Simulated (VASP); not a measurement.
# A VASP study of TaS2 (AM05): structure first, properties next, part 5 of 5

What structure does TaS2 take at this level, and what are its properties? The start is a computed cell from the Materials Project.

VASP 6.6.1; AM05; plane waves and PAW (Ta_pv, S).

Still holding for the runs below: This run has no spin polarisation. Its electron count is odd, so without a moment it is a metal by construction.

So far. Step 7 (Vibrations at Γ (AM05)): The three acoustic modes come out at zero, and all others are real. By the characters of their eigenvectors the optical modes sort into (cm⁻¹) Raman active: E 228, E 290, A1 362, A1 393; infrared active: E 228, E 290, A1 362, A1 393. Step 8 (Core-level energies (AM05)): Atoms of one element give levels within 0.1 eV of each other. The relaxed cell has a = 3.295, c = 20.821 Å (conventional setting).

## 9. Band structure (AM05), changed input

Levels along the symmetry lines show where the bands peak and cross; KPOINTS_OPT computes them in the converged potential. Some settings are moved from the usual, to see what they do.

INCAR reads:

```
SYSTEM = TaS2
PREC = Accurate
ENCUT = 400
EDIFF = 1E-06
NELM = 100
ISMEAR = 0
SIGMA = 0.05
LREAL = .FALSE.
ALGO = Fast
GGA = AM
NBANDS = 24
LASPH = .TRUE.
LORBIT = 11
LWAVE = .FALSE.
LCHARG = .FALSE.
KPAR = 2
```

POSCAR reads:

```
TaS2
1.0
   -3.2947148188      0.0000000000      0.0000000000
    1.6473574094     -2.8533067313      0.0000000000
    1.6473574094      0.9511022438      6.9404629869
Ta S
1 2
Direct
    0.6664455594      0.8332227797      0.4996683391
    0.8502713844      0.4251356922      0.2754070766
    0.1492830562      0.5746415281      0.7239245844
```

KPOINTS reads:

```
Automatic mesh
0
Gamma
2 2 2
0 0 0
```

KPOINTS_OPT reads:

```
Line mode
16
Line-mode
Reciprocal
  0.00000000   0.00000000   0.00000000 GAMMA
  0.00000000  -0.50000000   0.00000000 L

  0.00000000  -0.50000000   0.00000000 L
 -0.35837229  -0.32081385   0.17918615 B1

 -0.32081385  -0.32081385  -0.17918615 B
  0.00000000   0.00000000  -0.50000000 Z

  0.00000000   0.00000000  -0.50000000 Z
  0.00000000   0.00000000   0.00000000 GAMMA

  0.00000000   0.00000000   0.00000000 GAMMA
 -0.33959307  -0.33959307   0.33959307 X

 -0.33959307  -0.32081385   0.00000000 Q
 -0.50000000   0.00000000   0.00000000 F

 -0.50000000   0.00000000   0.00000000 F
 -0.48122078   0.00000000  -0.17918615 P1

 -0.48122078   0.00000000  -0.17918615 P1
  0.00000000   0.00000000  -0.50000000 Z

  0.00000000  -0.50000000   0.00000000 L
  0.00000000  -0.48122078  -0.33959307 P
```

PAW data sets: Ta_pv and S (PBE family, release 64).

Launch:

```bash
$ mpirun -np 2 vasp_std
```

Log:

```text
[... set-up lines as in an earlier step ...]
 entering main loop
       N       E                     dE             d eps       ncg     rms          rms(c)
DAV:   1     0.135597482131E+03    0.13560E+03   -0.97949E+03   192   0.709E+02
DAV:   2    -0.184721775719E+02   -0.15407E+03   -0.14831E+03   248   0.218E+02
DAV:   3    -0.244531253291E+02   -0.59809E+01   -0.59522E+01   256   0.417E+01
DAV:   4    -0.245237118377E+02   -0.70587E-01   -0.70578E-01   240   0.503E+00
DAV:   5    -0.245251878715E+02   -0.14760E-02   -0.14760E-02   256   0.714E-01    0.202E+01
RMM:   6    -0.231791378306E+02    0.13461E+01   -0.17932E+00   215   0.596E+00    0.103E+01
RMM:   7    -0.230418347418E+02    0.13730E+00   -0.48230E-01   222   0.266E+00    0.412E+00
RMM:   8    -0.230406999877E+02    0.11348E-02   -0.85900E-02   232   0.145E+00    0.581E-01
RMM:   9    -0.230366849716E+02    0.40150E-02   -0.11211E-02   223   0.631E-01    0.197E-01
RMM:  10    -0.230369941244E+02   -0.30915E-03   -0.19267E-03   252   0.272E-01    0.165E-01
RMM:  11    -0.230371904618E+02   -0.19634E-03   -0.72878E-04   225   0.142E-01    0.976E-02
RMM:  12    -0.230371553935E+02    0.35068E-04   -0.17001E-04   245   0.709E-02    0.343E-02
RMM:  13    -0.230371618532E+02   -0.64597E-05   -0.44308E-05   259   0.340E-02    0.224E-02
RMM:  14    -0.230371627318E+02   -0.87857E-06   -0.52618E-06   234   0.135E-02
   1 F= -.23037163E+02 E0= -.23029654E+02  d E =-.150168E-01
 Start KPOINTS_OPT (optional k-point list driver)
k-point batch [1-4\144]
       N       E                     dE             ncg
DAV:   1    -0.191965790726E+03   -0.29371E+03      192
DAV:   2    -0.809800206094E+03   -0.61783E+03      256
DAV:   3    -0.833954669998E+03   -0.24154E+02      256
DAV:   4    -0.834248110143E+03   -0.29344E+00      192
DAV:   5    -0.834255772743E+03   -0.76626E-02      256
DAV:   6    -0.834256071108E+03   -0.29837E-03      248
DAV:   7    -0.834256081842E+03   -0.10734E-04      264
DAV:   8    -0.834256082315E+03   -0.47347E-06      184
[...]
k-point batch [141-144\144]
       N       E                     dE             ncg
DAV:   1    -0.307906670013E+03   -0.33254E+04      208
DAV:   2    -0.841405095555E+03   -0.53350E+03      232
DAV:   3    -0.863519233160E+03   -0.22114E+02      256
DAV:   4    -0.863789159782E+03   -0.26993E+00      256
DAV:   5    -0.863793960833E+03   -0.48011E-02      264
DAV:   6    -0.863794084948E+03   -0.12411E-03      240
DAV:   7    -0.863794088991E+03   -0.40427E-05      248
DAV:   8    -0.863794089116E+03   -0.12491E-06      192
```

Wall time 17 s (2 MPI ranks of Intel Xeon 6975P-C (Granite Rapids), shared host); peak memory 0.31 GiB; 33 s of CPU time.

OUTCAR, selected parts (step 9):

```text
   k-points           NKPTS =      4   k-points in BZ     NKDIM =      4   number of bands    NBANDS=     24

   NELECT =      23.0000    total number of electrons

 E-fermi :   3.1774

 k-point     1 :       0.0000    0.0000    0.0000
  band No.  band energies     occupation
    ...
      7       1.0946      2.00000
      8       1.0946      2.00000
      9       2.2867      2.00000
     10       2.2867      2.00000
     11       2.4527      2.00000
     12       4.1925      0.00000
     13       6.8616      0.00000
     14       6.8616      0.00000
     15       6.9931      0.00000
     16       6.9931      0.00000
    ...

  Total        1.8595419      1.8595419     -1.4018779      0.0000000     -0.0000000      0.0000000
  in kB       45.6627252     45.6627252    -34.4243738      0.0000000     -0.0000000      0.0000000
  external PRESSURE =      18.9670255 kB  Pullay stress =       0.0000000 kB

 POSITION                                       TOTAL-FORCE (eV/Angst)
 -----------------------------------------------------------------------------------
     -0.00000     -1.90220      3.46793         0.000000      0.000000      0.026050
     -1.64736     -0.95110      1.91145        -0.000000      0.000000      0.477525
      1.64736     -0.95110      5.02437         0.000000     -0.000000     -0.503575
 -----------------------------------------------------------------------------------
    total drift:                               -0.000001     -0.000000      0.000233

  FREE ENERGIE OF THE ION-ELECTRON SYSTEM (eV)
  ---------------------------------------------------
  free  energy   TOTEN  =       -23.0371627318 eV

  energy  without entropy=      -23.0221459815  energy(sigma->0) =      -23.02965436

[... 6 parts as in an earlier step ...]

[... 8 further parts left out ...]
```

The run converged; its settings lie outside those of the reference runs, so its numbers are set aside.

Against the sound run on this cell (band structure (AM05)) the energy at zero smearing moves by +298.3 meV an atom and the pressure by +1.87 GPa.

Settings moved from the usual: ALGO = Fast and k-mesh = 2×2×2.

The mesh holds 4 irreducible points against 116. ALGO acts on the way to self-consistency or on speed; a fully converged result doesn't depend on them, though slow mixing can meet EDIFF with the stress still off.

## 10. What came out

| Property | Result |
| --- | --- |
| relaxed volume | 21.75 Å³/atom |
| relaxed conventional cell a, b, c | 3.295, 3.295, 20.821 Å; angles 90.0, 90.0, 120.0° |
| space group after relaxing, within 0.02 Å | R3m (No. 160) |
| band gap | none, a metal |
| DOS at the Fermi level | 2.42 states/eV/cell |
| highest zone-centre mode | 393 cm⁻¹ |
| shallowest level of the frozen cores | Ta1 4f, 19.5 eV deep |

What this shows: With AM05, TaS2 relaxes to 21.75 Å³/atom in space group R3m (held by the symmetry of the run) and comes out as a metal. Band structure (AM05): Of the bands kept, 1 crosses the Fermi level on this path. Vibrations at Γ (AM05): The highest mode in this list at Γ, 393.2 cm⁻¹, is mostly motion of S (100 % of the kinetic energy). Spin-orbit coupling is left out, and with elements this heavy it would split and shift bands near the Fermi level. With an odd electron count and no spin the cell is a metal by construction. Modes at Γ alone can't show that the crystal is stable at other wave vectors. The bonds form layers, and without a dispersion term the spacing between them, and what depends on it, is unreliable. No search among competing phases was made, and a listed structure need not be the one stable at ambient conditions. All values are for a static lattice at zero temperature.

[Lines on the potential files, build, host, timing and source positions are cut from VASP's logs without a mark.]

[Logs are printed without paths, hosts, clocks, repeated set-up lines and the standing remarks that a program may print on its own settings, such as how far it seeks lower states.]

[Hosts, paths, dates, database ids (printed as entryN), source tags and the programs' standing remarks are cut or masked in the printed files.]

[A measured line is paired with the nearest computed mode of its activity, which favours agreement.]

[In band tables of VASP the shares of atoms and orbitals are scaled to a sum of 1 inside the atoms' spheres.]
